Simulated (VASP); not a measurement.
# ZrZn (Pm-3m) in VASP: notebook

The runs below take ZrZn through single point, relaxation of cell and atoms, with r2SCAN.

Program: VASP 6.6.1. These are calculated values, not measurements. Logs are shortened: lines on timing, memory, paths and dates and some standing lists are left out, and cuts for length are marked.

## Step 1: The cell of the first run

It takes space group Pm-3m (No. 221, cubic). Conventional cell: a = 3.368 Å, b = 3.368 Å, c = 3.368 Å, α = 90.00°, β = 90.00°, γ = 90.00°. Within 3.8 Å of Zr (site symmetry m-3m) lie 8 Zn at 2.92 Å and 6 Zr at 3.37 Å. Within 3.8 Å of Zn (site symmetry m-3m) lie 8 Zr at 2.92 Å and 6 Zn at 3.37 Å.

## Step 2: Single point, r2SCAN

Contents of POSCAR:

```
ZrZn
1.0
    3.3676643900      0.0000000000      0.0000000000
    0.0000000000      3.3676643900      0.0000000000
    0.0000000000      0.0000000000      3.3676643900
Zr Zn
1 1
Direct
    0.5000000000      0.5000000000      0.5000000000
    0.0000000000      0.0000000000      0.0000000000
```

Contents of INCAR.step1:

```
SYSTEM = ZrZn
PREC = Accurate
ENCUT = 520
ISMEAR = -1
SIGMA = 0.1
LREAL = .FALSE.
LASPH = .TRUE.
NELM = 80
NBANDS = 19
GGA = PE
ALGO = Normal
EDIFF = 1E-4
LWAVE = .TRUE.
LCHARG = .FALSE.
```

Contents of INCAR.step2:

```
SYSTEM = ZrZn
PREC = Accurate
ENCUT = 520
EDIFF = 1E-6
ISMEAR = -1
SIGMA = 0.1
LREAL = .FALSE.
LASPH = .TRUE.
NELM = 80
ALGO = Normal
ISIF = 2
LWAVE = .FALSE.
LCHARG = .TRUE.
METAGGA = R2SCAN
LMIXTAU = .TRUE.
LELF = .TRUE.
LVHAR = .TRUE.
NBANDS = 19
ISTART = 1
```

Contents of KPOINTS:

```
regular mesh
0
G
  10 10 10
  0 0 0
```

Potentials or basis: VASP PAW PBE potentials, release 64 (Zr_sv, Zn).

On the command line:

```sh
$ cat potpaw_PBE.64/Zr_sv/POTCAR potpaw_PBE.64/Zn/POTCAR > POTCAR
$ cp INCAR.step1 INCAR
$ mpirun -np 1 vasp_std > vasp.out
$ cp INCAR.step2 INCAR
$ mpirun -np 1 vasp_std > vasp.out
```

OUTCAR:

```text
SYSTEM = ZrZn
   PREC = Accurate
   ENCUT = 520
   EDIFF = 1E-6
   ISMEAR = -1
   LREAL = .FALSE.
   LASPH = .TRUE.
   NELM = 80
   ISIF = 2
   METAGGA = R2SCAN
   ISTART = 1

 ion  position               nearest neighbor table
   1  0.500  0.500  0.500-   2 2.92   2 2.92   2 2.92   2 2.92   2 2.92   2 2.92   2 2.92   2 2.92

   2  0.000  0.000  0.000-   1 2.92   1 2.92   1 2.92   1 2.92   1 2.92   1 2.92   1 2.92   1 2.92

  LATTYP: Found a simple cubic cell.
 ALAT       =     3.3676643900

  Lattice vectors:

 A1 = (   3.3676643900,   0.0000000000,   0.0000000000)
 A2 = (   0.0000000000,   3.3676643900,   0.0000000000)
 A3 = (   0.0000000000,   0.0000000000,   3.3676643900)

Analysis of symmetry for initial positions (statically):
=====================================================================
 Subroutine PRICEL returns:
 Original cell was already a primitive cell.

 Routine SETGRP: Setting up the symmetry group for a
 simple cubic supercell.

 Subroutine GETGRP returns: Found 48 space group operations
 (whereof 48 operations were pure point group operations)
 out of a pool of 48 trial point group operations.

The static configuration has the point symmetry O_h .

Analysis of symmetry for dynamics (positions and initial velocities):
=====================================================================
 Subroutine PRICEL returns:
 Original cell was already a primitive cell.

 Routine SETGRP: Setting up the symmetry group for a
 simple cubic supercell.

 Subroutine GETGRP returns: Found 48 space group operations
 (whereof 48 operations were pure point group operations)
 out of a pool of 48 trial point group operations.

The dynamic configuration has the point symmetry O_h .

 Subroutine INISYM returns: Found 48 space group operations
 (whereof 48 operations are pure point group operations),
 and found     1 'primitive' translations

----------------------------------------------------------------------------------------

                                     Primitive cell

  volume of cell :      38.1932

  direct lattice vectors                    reciprocal lattice vectors
     3.367664390  0.000000000  0.000000000     0.296941703  0.000000000  0.000000000
     0.000000000  3.367664390  0.000000000     0.000000000  0.296941703  0.000000000
     0.000000000  0.000000000  3.367664390     0.000000000  0.000000000  0.296941703

  length of vectors
     3.367664390  3.367664390  3.367664390     0.296941703  0.296941703  0.296941703

  position of ions in fractional coordinates (direct lattice)
     0.500000000  0.500000000  0.500000000
     0.000000000  0.000000000  0.000000000

  ion indices of the primitive-cell ions
   primitive index   ion index
                 1           1
                 2           2

----------------------------------------------------------------------------------------

 KPOINTS: regular mesh

Automatic generation of k-mesh.
 Grid dimensions read from file:
 generate k-points for:   10   10   10

 Generating k-lattice:

  Cartesian coordinates                     Fractional coordinates (reciprocal lattice)
     0.029694170  0.000000000  0.000000000     0.100000000  0.000000000  0.000000000
     0.000000000  0.029694170  0.000000000     0.000000000  0.100000000  0.000000000
     0.000000000  0.000000000  0.029694170     0.000000000  0.000000000  0.100000000

  Length of vectors
     0.029694170  0.029694170  0.029694170

  Shift w.r.t. Gamma in fractional coordinates (k-lattice)
     0.000000000  0.000000000  0.000000000

 Subroutine IBZKPT returns following result:
 ===========================================

 Found     56 irreducible k-points:

 Following reciprocal coordinates:
            Coordinates               Weight
  0.000000  0.000000  0.000000      1.000000
  0.100000  0.000000  0.000000      6.000000
  0.200000  0.000000  0.000000      6.000000
  0.300000  0.000000  0.000000      6.000000
  0.400000  0.000000  0.000000      6.000000
  0.500000  0.000000  0.000000      3.000000
[... 16 lines left out ...]
  0.200000  0.100000  0.100000     24.000000
  0.300000  0.100000  0.100000     24.000000
 [... further k-points ...]
   k-points           NKPTS =     56   k-points in BZ     NKDIM =     56   number of bands    NBANDS=     19
   number of dos      NEDOS =    301   number of ions     NIONS =      2
   total plane-waves  NPLWV =  21952
   dimension x,y,z NGX =    28 NGY =   28 NGZ =   28
   dimension x,y,z NGXF=    56 NGYF=   56 NGZF=   56
   ions per type =               1   1
   NGX,Y,Z   is equivalent  to a cutoff of  13.82, 13.82, 13.82 a.u.
   NGXF,Y,Z  is equivalent  to a cutoff of  27.64, 27.64, 27.64 a.u.
 SYSTEM =  ZrZn
   PREC   = accura    normal or accurate (medium, high low for compatibility)
   ISTART =      1    job   : 0-new  1-cont  2-samecut
   ICHARG =      0    charge: 1-file 2-atom 10-const
   ISPIN  =      1    spin polarized calculation?
   LNONCOLLINEAR =      F non collinear calculations
   LSORBIT =      F    spin-orbit coupling
   LASPH  =      T    aspherical Exc in radial PAW
   ENCUT  =  520.0 eV  38.22 Ry    6.18 a.u.   6.26  6.26  6.26*2*pi/ulx,y,z
   NELM   =     80;   NELMIN=  2; NELMDL=  0     # of ELM steps
   EDIFF  = 0.1E-05   stopping-criterion for ELM
   LREAL  =      F    real-space projection
   EDIFFG = 0.1E-04   stopping-criterion for IOM
   NSW    =      0    number of steps for IOM
   IBRION =     -1    ionic relax: 0-MD 1-quasi-New 2-CG
   NFREE  =      0    steps in history (QN), initial steepest desc. (CG)
   ISIF   =      2    stress and relaxation
   ISYM   =      2    0-nonsym 1-usesym 2-fastsym
   POTIM  = 0.5000    time-step for ionic-motion
   TEBEG  =    0.0;   TEEND  =   0.0 temperature during run
   PSTRESS=    0.0 pullay stress
   NELECT =      24.0000    total number of electrons
   NUPDOWN=      -1.0000    fix difference up-down
   EMIN   =  10.00;   EMAX   =-10.00  energy-range for DOS
   EFERMI =   0.00;   METHOD = LEGACY
   ISMEAR =    -1;   SIGMA  =   0.10  broadening in eV -4-tet -1-fermi 0-gaus
   EFERMI_NEDOS =   21; number of points for ismear=-14 and -15
   IALGO  =     38    algorithm
   IMIX   =      4    mixing-type and parameters
     AMIX     =   0.40;   BMIX     =  1.00
     AMIX_MAG =   1.60;   BMIX_MAG =  1.00
  volume/ion in A,a.u.               =      19.10       128.87
  Fermi-wavevector in a.u.,A,eV,Ry     =   1.402221  2.649813 26.752095  1.966223
  Thomas-Fermi vector in A             =   2.525004
   LORBIT       =      0    0 simple, 1 ext, 2 COOP (PROOUT), +10 PAW based schemes
   METAGGA = R2SCAN    functional components
   LHFCALC =     F    Hartree Fock is set to
   AEXX    =    0.0000 exact exchange contribution
   IVDW    =     0    specifies the selected vdW correction
   LEPSILON=     F    determine dielectric tensor
   LRPA    =     F    only Hartree local field effects (RPA)
 non-spin polarized calculation
  energy-cutoff  :      520.00
  volume of cell :       38.19
 maximum number of plane-waves:      1064
 NGX is ok and might be reduce to    28
   NGX = 13   NGY = 13   NGZ = 13

 number of electron      23.9999987 magnetization

 Free energy of the ion-electron system (eV)
  ---------------------------------------------------
  ext. energy  EPLUGINS =         0.00000000
  ---------------------------------------------------
  free energy    TOTEN  =       -32.29607029 eV

  energy without entropy =      -32.27239202  energy(sigma->0) =      -32.28423116

 E-fermi :   6.5095     XC(G=0): -12.3018

 val. band max:        6.4858334577   @ k =   0.5000   0.2000   0.1000
 cond. band min:       6.5538345515   @ k =   0.5000   0.2000   0.1000
 fundamental gap:      0.0680010938
 Fermi energy:         6.5094979066

 k-point     1 :       0.0000    0.0000    0.0000
  band No.  band energies     occupation
      1     -44.2149      2.00000
      2     -21.3743      2.00000
      3     -21.3743      2.00000
      4     -21.3743      2.00000
      5      -1.6917      2.00000
      6      -1.0461      2.00000
[... 11 lines left out ...]
     18      12.1356      0.00000
     19      18.2183      0.00000

 k-point     2 :       0.1000    0.0000    0.0000
  band No.  band energies     occupation
      1     -44.2122      2.00000
      2     -21.4108      2.00000
      3     -21.3713      2.00000
      4     -21.3713      2.00000
      5      -1.5201      2.00000
      6      -1.0334      2.00000
[... 11 lines left out ...]
     18      12.8276      0.00000
     19      18.6740      0.00000

 k-point     3 :       0.2000    0.0000    0.0000
  band No.  band energies     occupation
      1     -44.2049      2.00000
      2     -21.5051      2.00000
      3     -21.3636      2.00000
      4     -21.3636      2.00000
      5      -1.0672      2.00000
      6      -1.0003      2.00000
[... 11 lines left out ...]
     18      14.1112      0.00000
     19      17.6562      0.00000

 k-point     4 :       0.3000    0.0000    0.0000
  band No.  band energies     occupation
      1     -44.1959      2.00000
      2     -21.6194      2.00000
      3     -21.3539      2.00000
      4     -21.3539      2.00000
      5      -0.9590      2.00000
      6      -0.8913      2.00000
[... 11 lines left out ...]
     18      15.5603      0.00000
     19      16.4756      0.00000

 k-point     5 :       0.4000    0.0000    0.0000
  band No.  band energies     occupation
      1     -44.1886      2.00000
      2     -21.7103      2.00000
      3     -21.3461      2.00000
      4     -21.3461      2.00000
      5      -0.9255      2.00000
      6      -0.8213      2.00000
[... 11 lines left out ...]
     18      17.1147      0.00000
     19      17.1147      0.00000
[... 334 lines left out ...]
      2     -21.6887      2.00000
      3     -21.6887      2.00000
      4     -21.3100      2.00000
      5      -1.0352      2.00000
      6      -0.9819      2.00000
[... 11 lines left out ...]
     18      14.4169      0.00000
     19      15.4795      0.00000

 k-point    22 :       0.1000    0.1000    0.1000
  band No.  band energies     occupation
      1     -44.2067      2.00000
      2     -21.4090      2.00000
      3     -21.4020      2.00000
      4     -21.4020      2.00000
      5      -1.2002      2.00000
      6      -0.9848      2.00000
[... 11 lines left out ...]
     18      12.8854      0.00000
     19      19.4790      0.00000

 k-point    23 :       0.2000    0.1000    0.1000
  band No.  band energies     occupation
      1     -44.1995      2.00000
      2     -21.4977      2.00000
      3     -21.3977      2.00000
      4     -21.3939      2.00000
      5      -0.9581      2.00000
      6      -0.9351      2.00000
[... 11 lines left out ...]
     18      13.9213      0.00000
     19      18.3522      0.00000

 k-point    24 :       0.3000    0.1000    0.1000
  band No.  band energies     occupation
      1     -44.1905      2.00000
      2     -21.6105      2.00000
      3     -21.3870      2.00000
      4     -21.3839      2.00000
      5      -0.9250      2.00000
      6      -0.8541      2.00000
[... 11 lines left out ...]
     18      15.1361      0.00000
     19      17.5040      0.00000

 [... further k-points ...]

------------------------ aborting loop because EDIFF is reached ----------------------------------------

  FORCE on cell =-STRESS in cart. coord.  units (eV):
  Direction    XX          YY          ZZ          XY          YZ          ZX
  --------------------------------------------------------------------------------------
  -------------------------------------------------------------------------------------
  Total       -0.9640780     -0.9640780     -0.9640780     -0.0000000      0.0000000     -0.0000000
  in kB      -40.4423450    -40.4423450    -40.4423450     -0.0000000      0.0000000     -0.0000000
  external PRESSURE =     -40.4423450 kB  Pullay stress =       0.0000000 kB

 VOLUME and BASIS-vectors are now :
 -----------------------------------------------------------------------------
  energy-cutoff  :      520.00
  volume of cell :       38.19
      direct lattice vectors                 reciprocal lattice vectors
     3.367664390  0.000000000  0.000000000     0.296941703  0.000000000  0.000000000
     0.000000000  3.367664390  0.000000000     0.000000000  0.296941703  0.000000000
     0.000000000  0.000000000  3.367664390     0.000000000  0.000000000  0.296941703

 POSITION                                       TOTAL-FORCE (eV/Angst)
 -----------------------------------------------------------------------------------
      1.68383      1.68383      1.68383         0.000000      0.000000      0.000000
      0.00000      0.00000      0.00000         0.000000      0.000000      0.000000
 -----------------------------------------------------------------------------------
    total drift:                               -0.000000      0.000000      0.000000

  FREE ENERGIE OF THE ION-ELECTRON SYSTEM (eV)
  ---------------------------------------------------
  free  energy   TOTEN  =       -32.2960702947 eV

  energy  without entropy=      -32.2723920236  energy(sigma->0) =      -32.28423116
```

Run time: 64 s. Hardware: 1 thread of Intel Xeon 6975P-C (Granite Rapids), shared host; peak memory 0.19 GiB.

Results:

| Property | Result |
| --- | --- |
| Free energy | -32.2961 eV |
| Pressure | -4.0 GPa |
| Band gap on the k mesh | zero (bands 12 and 13 overlap by 0.43 eV) |

Caveat: the cell stands under tension; the PAW data sets were made with another functional, which shifts forces and pressure a little.

## Step 3: Single point, r2SCAN

This run uses another cell than the first one, of 19.46 Å³/atom.

Contents of POSCAR:

```
ZrZn
1.0
    3.3891150600      0.0000000000      0.0000000000
    0.0000000000      3.3891150600      0.0000000000
    0.0000000000      0.0000000000      3.3891150600
Zr Zn
1 1
Direct
    0.5000000000      0.5000000000      0.5000000000
    0.0000000000      0.0000000000      0.0000000000
```

Contents of INCAR.step1:

```
SYSTEM = ZrZn
ALGO     = Normal         ! electronic algorithm
EDIFF    = 1E-4           ! SCF threshold, eV
ENCUT    = 520            ! plane-wave cutoff, eV
GGA      = PE             ! functional
ISMEAR   = -1             ! smearing method
LASPH    = .TRUE.         ! aspherical terms in the spheres
LCHARG   = .FALSE.        ! write CHGCAR
LREAL    = .FALSE.        ! projectors in reciprocal space
LWAVE    = .TRUE.         ! write WAVECAR
NBANDS   = 19             ! bands
NELM     = 100            ! most SCF steps
PREC     = Accurate       ! precision mode
SIGMA    = 0.1            ! smearing width, eV
```

Contents of INCAR.step2:

```
SYSTEM = ZrZn
ALGO     = Normal         ! electronic algorithm
EDIFF    = 1E-6           ! SCF threshold, eV
ENCUT    = 520            ! plane-wave cutoff, eV
ISIF     = 2              ! what is computed and relaxed
ISMEAR   = -1             ! smearing method
ISTART   = 1            
LASPH    = .TRUE.         ! aspherical terms in the spheres
LCHARG   = .TRUE.         ! write CHGCAR
LELF     = .TRUE.         ! ELF
LMIXTAU  = .TRUE.       
LREAL    = .FALSE.        ! projectors in reciprocal space
LVHAR    = .TRUE.       
LWAVE    = .FALSE.        ! write WAVECAR
METAGGA  = R2SCAN         ! meta-GGA
NBANDS   = 19             ! bands
NELM     = 100            ! most SCF steps
PREC     = Accurate       ! precision mode
SIGMA    = 0.1            ! smearing width, eV
```

Contents of KPOINTS:

```
k-points
0
G
  10 10 10
  0 0 0
```

Potentials or basis: VASP PAW PBE potentials, release 64 (Zr_sv, Zn).

On the command line:

```sh
$ cat potpaw_PBE.64/Zr_sv/POTCAR potpaw_PBE.64/Zn/POTCAR > POTCAR
$ cp INCAR.step1 INCAR
$ mpirun -np 1 vasp_std > vasp.out
$ cp INCAR.step2 INCAR
$ mpirun -np 1 vasp_std > vasp.out
```

It took 58 s on 1 thread of Intel Xeon 6975P-C (Granite Rapids), shared host; peak memory 0.19 GiB.

The run converged. Its results:

```
Free energy            : -32.2732 eV
Pressure               : -5.8 GPa
Band gap on the k mesh : zero (bands 12 and 13 overlap by 0.45 eV)
```

Levels at points of the mesh, in eV from the Fermi level:
| k point | band 9 | band 10 | band 11 | band 12 | band 13 | band 14 | band 15 | band 16 |
| --- | --- | --- | --- | --- | --- | --- | --- | --- |
| (0.00, 0.00, 0.00) | -7.16 | -7.16 | -0.92 | -0.92 | 3.55 | 3.55 | 3.55 | 5.54 |
| (0.50, 0.00, 0.00) | -7.13 | -4.51 | -4.20 | -0.57 | 0.87 | 0.87 | 3.63 | 5.01 |
| (0.50, 0.50, 0.00) | -6.99 | -4.39 | -0.49 | -0.49 | -0.46 | 2.17 | 2.17 | 4.70 |
| (0.50, 0.50, 0.50) | -6.99 | -2.65 | -2.65 | -2.65 | 0.42 | 4.82 | 4.82 | 5.63 |

Caveat: the cell stands under tension; the PAW data sets were made with another functional, which shifts forces and pressure a little.

## Step 4: Relaxation of cell and atoms, r2SCAN

This run uses another cell than the first one, of 18.56 Å³/atom.

Contents of POSCAR:

```
ZrZn
1.0
    3.3360000000      0.0000000000      0.0000000000
    0.0000000000      3.3360000000      0.0000000000
    0.0000000000      0.0000000000      3.3360000000
Zr Zn
1 1
Direct
    0.5000000000      0.5000000000      0.5000000000
    0.0000000000      0.0000000000      0.0000000000
```

Contents of INCAR.step1:

```
SYSTEM = ZrZn
ALGO = Normal ; EDIFF = 1E-4
ENCUT = 600 ; GGA = PE
ISMEAR = -1 ; LASPH = .True.
LCHARG = .False. ; LREAL = .False.
LWAVE = .True. ; NELM = 60
PREC = Accurate ; SIGMA = 0.1
```

Contents of INCAR.step2:

```
SYSTEM = ZrZn
ALGO = Normal ; EDIFF = 1E-6
EDIFFG = -0.01 ; ENCUT = 600
IBRION = 2 ; ISIF = 3
ISMEAR = -1 ; ISTART = 1
LASPH = .True. ; LCHARG = .False.
LMIXTAU = .True. ; LREAL = .False.
LWAVE = .False. ; METAGGA = R2SCAN
NELM = 60 ; NSW = 80
PREC = Accurate ; SIGMA = 0.1
```

Contents of KPOINTS:

```
k-points
0
Gamma
  9 9 9
  0 0 0
```

On the command line:

```sh
$ cat potpaw_PBE.64/Zr_sv/POTCAR potpaw_PBE.64/Zn/POTCAR > POTCAR
$ cp INCAR.step1 INCAR
$ mpirun -np 1 vasp_std > vasp.out
$ cp INCAR.step2 INCAR
$ mpirun -np 1 vasp_std > vasp.out
```

Wall time 2 min (1 thread of Intel Xeon 6975P-C (Granite Rapids), shared host); peak memory 0.18 GiB.

The run converged. Its results:

```yaml
Free_energy: -32.3131 eV
Relaxed_volume: 18.37 Å³/atom
Relaxed_cell: a = 3.325 Å, b = 3.325 Å, c = 3.325 Å, α = 90.00°, β = 90.00°, γ = 90.00°
Space_group_after_relaxing_to_0.1_Å: Pm-3m (No. 221)
Energy_gained_by_relaxing: 0.8 meV/atom
Ionic_steps: 4
Pressure_after_relaxing: 0.0 GPa
```

Step by step:
```csv
step,energy change (eV),largest force (eV/Å),pressure (GPa),volume (Å³)
1,0.0000,0.0000,-1.18,37.13
2,-0.0005,0.0000,1.12,36.40
3,-0.0015,0.0000,0.09,36.72
4,-0.0015,0.0000,0.00,36.75
```

Final structure:
```
Zr Zn
1.0
     3.32467    0.00000    0.00000
     0.00000    3.32467    0.00000
     0.00000    0.00000    3.32467
Zr Zn
1 1
Direct
  0.50000 0.50000 0.50000
  0.00000 0.00000 0.00000
```

Levels at points of the mesh, in eV from the Fermi level:
```tsv
k point	band 10	band 11	band 12	band 13	band 14	band 15
(0.00, 0.00, 0.00)	-7.27	-0.98	-0.98	3.79	3.79	3.79
```

Caveat: the PAW data sets were made with another functional, which shifts forces and pressure a little.

## Step 5: Summary

| task | cell | k mesh | cutoff (eV) | gap on the mesh (eV) | pressure (GPa) |
| --- | --- | --- | --- | --- | --- |
| single point | a = 3.368 Å, 2 atoms | 10 × 10 × 10 | 520 | none | -4.0 |
| single point | a = 3.389 Å, 2 atoms | 10 × 10 × 10 | 520 | none | -5.8 |
| relaxation of cell and atoms | relaxed from a = 3.336 Å, 2 atoms | 9 × 9 × 9 | 600 | - | 0.0 |

Alike in all rows: level r2SCAN; potentials or basis VASP PAW PBE potentials, release 64 (Zr_sv, Zn); no spin polarisation; smearing fermi-dirac 0.1 eV.

Caveats: the PAW data sets were made with another functional, which shifts forces and pressure a little; the cell stands under tension (at least some runs).

Absolute energies hang on the potentials; compare differences alone.

The gap in the log of VASP goes by the Fermi energy; the results here count the filled bands.